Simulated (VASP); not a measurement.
# KPbO3 (Pm-3m) in VASP: notebook, part 2 of 2

VASP 6.6.1. Earlier steps stand in the parts before.

### Step 4. Single point, PBEsol

This run uses another cell than the first one, of 16.59 Å³/atom, 1.056 times its volume.

File INCAR:

```
PREC     = Accurate       # precision mode
ENCUT    = 520            # plane-wave cutoff, eV
EDIFF    = 1E-7           # SCF threshold, eV
ISMEAR   = -1             # smearing method
SIGMA    = 0.3            # smearing width, eV
LREAL    = False          # projectors in reciprocal space
LASPH    = True           # aspherical terms in the spheres
NELM     = 60             # most SCF steps
ALGO     = Normal         # electronic algorithm
ISIF     = 2              # what is computed and relaxed
LWAVE    = False          # write WAVECAR
LCHARG   = True           # write CHGCAR
GGA      = PS             # functional
LELF     = True           # ELF
LVHAR    = True         
NBANDS   = 28             # bands
```

File KPOINTS:

```
Automatic mesh
0
Gamma
  5 5 5
```

File POSCAR:

```
KPbO3
1.0
    4.3607840000      0.0000000000      0.0000000000
    0.0000000000      4.3607840000      0.0000000000
    0.0000000000      0.0000000000      4.3607840000
K Pb O
1 1 3
Direct
    0.0000000000      0.0000000000      0.0000000000
    0.5000000000      0.5000000000      0.5000000000
    0.5000000000      0.5000000000      0.0000000000
    0.5000000000      0.0000000000      0.5000000000
    0.0000000000      0.5000000000      0.5000000000
```

Potentials or basis: VASP PAW PBE potentials, release 64 (K_sv, Pb_d, O).

Run with:

```
$ cat potpaw_PBE.64/K_sv/POTCAR potpaw_PBE.64/Pb_d/POTCAR potpaw_PBE.64/O/POTCAR > POTCAR
$ mpirun -np 1 vasp_std > vasp.out
```

OUTCAR:

```text
PREC = Accurate
   ENCUT = 520
   EDIFF = 1E-7
   ISMEAR = -1
   LREAL = False
   LASPH = True
   NELM = 60
   ISIF = 2
   GGA = PS

 ion  position               nearest neighbor table
   1  0.000  0.000  0.000-   2 3.78   2 3.78   2 3.78   2 3.78   2 3.78   2 3.78   2 3.78   2 3.78

   2  0.500  0.500  0.500-   3 2.18   4 2.18   5 2.18   3 2.18   4 2.18   5 2.18   1 3.78   1 3.78
                             1 3.78   1 3.78   1 3.78   1 3.78   1 3.78   1 3.78
   3  0.500  0.500  0.000-   2 2.18   2 2.18
   4  0.500  0.000  0.500-   2 2.18   2 2.18
   5  0.000  0.500  0.500-   2 2.18   2 2.18

  LATTYP: Found a simple cubic cell.
 ALAT       =     4.3607840000

  Lattice vectors:

 A1 = (   4.3607840000,   0.0000000000,   0.0000000000)
 A2 = (   0.0000000000,   4.3607840000,   0.0000000000)
 A3 = (   0.0000000000,   0.0000000000,   4.3607840000)

Analysis of symmetry for initial positions (statically):
=====================================================================
 Subroutine PRICEL returns:
 Original cell was already a primitive cell.

 Routine SETGRP: Setting up the symmetry group for a
 simple cubic supercell.

 Subroutine GETGRP returns: Found 48 space group operations
[... 9 lines left out ...]

 Routine SETGRP: Setting up the symmetry group for a
 simple cubic supercell.

 Subroutine GETGRP returns: Found 48 space group operations
[... 11 lines left out ...]
                                     Primitive cell

  volume of cell :      82.9266

  direct lattice vectors                    reciprocal lattice vectors
     4.360784000  0.000000000  0.000000000     0.229316563  0.000000000  0.000000000
     0.000000000  4.360784000  0.000000000     0.000000000  0.229316563  0.000000000
     0.000000000  0.000000000  4.360784000     0.000000000  0.000000000  0.229316563

  length of vectors
     4.360784000  4.360784000  4.360784000     0.229316563  0.229316563  0.229316563

  position of ions in fractional coordinates (direct lattice)
     0.000000000  0.000000000  0.000000000
     0.500000000  0.500000000  0.500000000
     0.500000000  0.500000000  0.000000000
     0.500000000  0.000000000  0.500000000
     0.000000000  0.500000000  0.500000000

  ion indices of the primitive-cell ions
   primitive index   ion index
                 1           1
                 2           2
                 3           3
                 4           4
                 5           5

----------------------------------------------------------------------------------------

 KPOINTS: Automatic mesh

Automatic generation of k-mesh.
 Grid dimensions read from file:
 generate k-points for:    5    5    5

 Generating k-lattice:

  Cartesian coordinates                     Fractional coordinates (reciprocal lattice)
     0.045863313  0.000000000  0.000000000     0.200000000  0.000000000  0.000000000
     0.000000000  0.045863313  0.000000000     0.000000000  0.200000000  0.000000000
     0.000000000  0.000000000  0.045863313     0.000000000  0.000000000  0.200000000

  Length of vectors
     0.045863313  0.045863313  0.045863313

  Shift w.r.t. Gamma in fractional coordinates (k-lattice)
     0.000000000  0.000000000  0.000000000

 Subroutine IBZKPT returns following result:
 ===========================================

 Found     10 irreducible k-points:

 Following reciprocal coordinates:
            Coordinates               Weight
  0.000000  0.000000  0.000000      1.000000
  0.200000  0.000000  0.000000      6.000000
  0.400000  0.000000  0.000000      6.000000
  0.200000  0.200000  0.000000     12.000000
  0.400000  0.200000  0.000000     24.000000
  0.400000  0.400000  0.000000     12.000000
  0.200000  0.200000  0.200000      8.000000
  0.400000  0.200000  0.200000     24.000000
  0.400000  0.400000  0.200000     24.000000
  0.400000  0.400000  0.400000      8.000000
   k-points           NKPTS =     10   k-points in BZ     NKDIM =     10   number of bands    NBANDS=     28
   number of dos      NEDOS =    301   number of ions     NIONS =      5
   total plane-waves  NPLWV =  32768
   dimension x,y,z NGX =    32 NGY =   32 NGZ =   32
   dimension x,y,z NGXF=    64 NGYF=   64 NGZF=   64
   ions per type =               1   1   3
   NGX,Y,Z   is equivalent  to a cutoff of  12.20, 12.20, 12.20 a.u.
   NGXF,Y,Z  is equivalent  to a cutoff of  24.40, 24.40, 24.40 a.u.
 SYSTEM =  unknown system
   PREC   = accura    normal or accurate (medium, high low for compatibility)
   ISTART =      0    job   : 0-new  1-cont  2-samecut
   ICHARG =      2    charge: 1-file 2-atom 10-const
   ISPIN  =      1    spin polarized calculation?
   LNONCOLLINEAR =      F non collinear calculations
   LSORBIT =      F    spin-orbit coupling
   LASPH  =      T    aspherical Exc in radial PAW
   ENCUT  =  520.0 eV  38.22 Ry    6.18 a.u.   8.11  8.11  8.11*2*pi/ulx,y,z
   NELM   =     60;   NELMIN=  2; NELMDL= -5     # of ELM steps
   EDIFF  = 0.1E-06   stopping-criterion for ELM
   LREAL  =      F    real-space projection
   EDIFFG = 0.1E-05   stopping-criterion for IOM
   NSW    =      0    number of steps for IOM
   IBRION =     -1    ionic relax: 0-MD 1-quasi-New 2-CG
   NFREE  =      0    steps in history (QN), initial steepest desc. (CG)
   ISIF   =      2    stress and relaxation
   ISYM   =      2    0-nonsym 1-usesym 2-fastsym
   POTIM  = 0.5000    time-step for ionic-motion
   TEBEG  =    0.0;   TEEND  =   0.0 temperature during run
   PSTRESS=    0.0 pullay stress
   NELECT =      41.0000    total number of electrons
   NUPDOWN=      -1.0000    fix difference up-down
   EMIN   =  10.00;   EMAX   =-10.00  energy-range for DOS
   EFERMI =   0.00;   METHOD = LEGACY
   ISMEAR =    -1;   SIGMA  =   0.30  broadening in eV -4-tet -1-fermi 0-gaus
   EFERMI_NEDOS =   21; number of points for ismear=-14 and -15
   IALGO  =     38    algorithm
   IMIX   =      4    mixing-type and parameters
     AMIX     =   0.40;   BMIX     =  1.00
     AMIX_MAG =   1.60;   BMIX_MAG =  1.00
  volume/ion in A,a.u.               =      16.59       111.92
  Fermi-wavevector in a.u.,A,eV,Ry     =   1.294508  2.446266 22.799990  1.675752
  Thomas-Fermi vector in A             =   2.426087
   LORBIT       =      0    0 simple, 1 ext, 2 COOP (PROOUT), +10 PAW based schemes
   GGA     = PS    functional components
   LHFCALC =     F    Hartree Fock is set to
   AEXX    =    0.0000 exact exchange contribution
   IVDW    =     0    specifies the selected vdW correction
   LEPSILON=     F    determine dielectric tensor
   LRPA    =     F    only Hartree local field effects (RPA)
 non-spin polarized calculation
  energy-cutoff  :      520.00
  volume of cell :       82.93
 maximum number of plane-waves:      2257
   NGX = 17   NGY = 17   NGZ = 17

 number of electron      40.9999979 magnetization

 Free energy of the ion-electron system (eV)
  ---------------------------------------------------
  ext. energy  EPLUGINS =         0.00000000
  ---------------------------------------------------
  free energy    TOTEN  =       -25.27623242 eV

  energy without entropy =      -24.35084180  energy(sigma->0) =      -24.81353711

 E-fermi :   1.3675     XC(G=0):  -9.8493

 val. band max:        1.2339121432   @ k =   0.4000   0.4000   0.4000
 cond. band min:       1.5301176153   @ k =   0.2000   0.0000   0.0000
 fundamental gap:      0.2962054721
 Fermi energy:         1.3675143742

 k-point     1 :       0.0000    0.0000    0.0000
  band No.  band energies     occupation
      1     -26.0417      2.00000
      2     -16.1453      2.00000
      3     -16.1453      2.00000
      4     -15.9008      2.00000
      5     -13.7411      2.00000
      6     -13.7411      2.00000
[... 20 lines left out ...]
     27      11.1155      0.00000
     28      11.1155      0.00000

 k-point     2 :       0.2000    0.0000    0.0000
  band No.  band energies     occupation
      1     -26.0396      2.00000
      2     -16.1433      2.00000
      3     -16.0551      2.00000
      4     -15.7171      2.00000
      5     -13.7518      2.00000
      6     -13.7518      2.00000
[... 240 lines left out ...]
 k-point    10 :       0.4000    0.4000    0.4000
  band No.  band energies     occupation
      1     -26.0275      2.00000
      2     -15.1332      2.00000
      3     -15.1332      2.00000
      4     -14.9338      2.00000
      5     -13.7988      2.00000
      6     -13.7988      2.00000
[... 20 lines left out ...]
     27      12.1694      0.00000
     28      12.1724      0.00000

------------------------ aborting loop because EDIFF is reached ----------------------------------------

  FORCE on cell =-STRESS in cart. coord.  units (eV):
  Direction    XX          YY          ZZ          XY          YZ          ZX
  --------------------------------------------------------------------------------------
  -------------------------------------------------------------------------------------
  Total       -1.6242598     -1.6242598     -1.6242598      0.0000000     -0.0000000     -0.0000000
  in kB      -31.3814019    -31.3814019    -31.3814019      0.0000000     -0.0000000     -0.0000000
  external PRESSURE =     -31.3814019 kB  Pullay stress =       0.0000000 kB

 VOLUME and BASIS-vectors are now :
 -----------------------------------------------------------------------------
  energy-cutoff  :      520.00
  volume of cell :       82.93
      direct lattice vectors                 reciprocal lattice vectors
     4.360784000  0.000000000  0.000000000     0.229316563  0.000000000  0.000000000
     0.000000000  4.360784000  0.000000000     0.000000000  0.229316563  0.000000000
     0.000000000  0.000000000  4.360784000     0.000000000  0.000000000  0.229316563

 POSITION                                       TOTAL-FORCE (eV/Angst)
 -----------------------------------------------------------------------------------
      0.00000      0.00000      0.00000         0.000000      0.000000      0.000000
      2.18039      2.18039      2.18039         0.000000      0.000000      0.000000
      2.18039      2.18039      0.00000         0.000000      0.000000      0.000000
      2.18039      0.00000      2.18039         0.000000      0.000000      0.000000
      0.00000      2.18039      2.18039         0.000000      0.000000      0.000000
 -----------------------------------------------------------------------------------
    total drift:                                0.000000     -0.000000     -0.000000

  FREE ENERGIE OF THE ION-ELECTRON SYSTEM (eV)
  ---------------------------------------------------
  free  energy   TOTEN  =       -25.2762324220 eV

  energy  without entropy=      -24.3508417994  energy(sigma->0) =      -24.81353711
```

Wall time 13 s (1 thread of Intel Xeon Platinum 8559C (Emerald Rapids), shared host); peak memory 0.18 GiB.

Results:

```
Free energy            : -25.2762 eV
Pressure               : -3.1 GPa
Band gap on the k mesh : none (metal or under the smearing width)
```

Levels at points of the mesh, in eV from the Fermi level:
| k point | band 18 | band 19 | band 20 | band 21 | band 22 | band 23 | band 24 | band 25 |
| --- | --- | --- | --- | --- | --- | --- | --- | --- |
| (0.00, 0.00, 0.00) | -0.78 | -0.78 | -0.78 | -0.78 | -0.78 | 6.31 | 7.86 | 7.86 |

Caveat: the PAW data sets were made with another functional, which shifts forces and pressure a little; an odd number of electrons without spin polarisation forces a metal; a magnetic or distorted state may lie lower. Spin-orbit coupling is left out, which matters for the levels of Pb.

### Step 5. Summary

| cell | gap on the mesh (eV) | pressure (GPa) |
| --- | --- | --- |
| Pm-3m, 15.7 Å³/atom | none | 0.9 |
| Pm-3m, 16.14 Å³/atom | none | -1.3 |
| Pm-3m, 16.59 Å³/atom | none | -3.1 |

Alike in all rows: task single point; level PBEsol; potentials or basis VASP PAW PBE potentials, release 64 (K_sv, Pb_d, O); no spin polarisation; k mesh 5 × 5 × 5; cutoff (eV) 520; smearing fermi-dirac 0.3 eV.

Every run on the cell as given and a fine mesh finds a metal.

Caveats: the PAW data sets were made with another functional, which shifts forces and pressure a little; an odd number of electrons without spin polarisation forces a metal; a magnetic or distorted state may lie lower.

Total energies depend on the potentials used, so only differences within one code and one set of settings carry meaning.
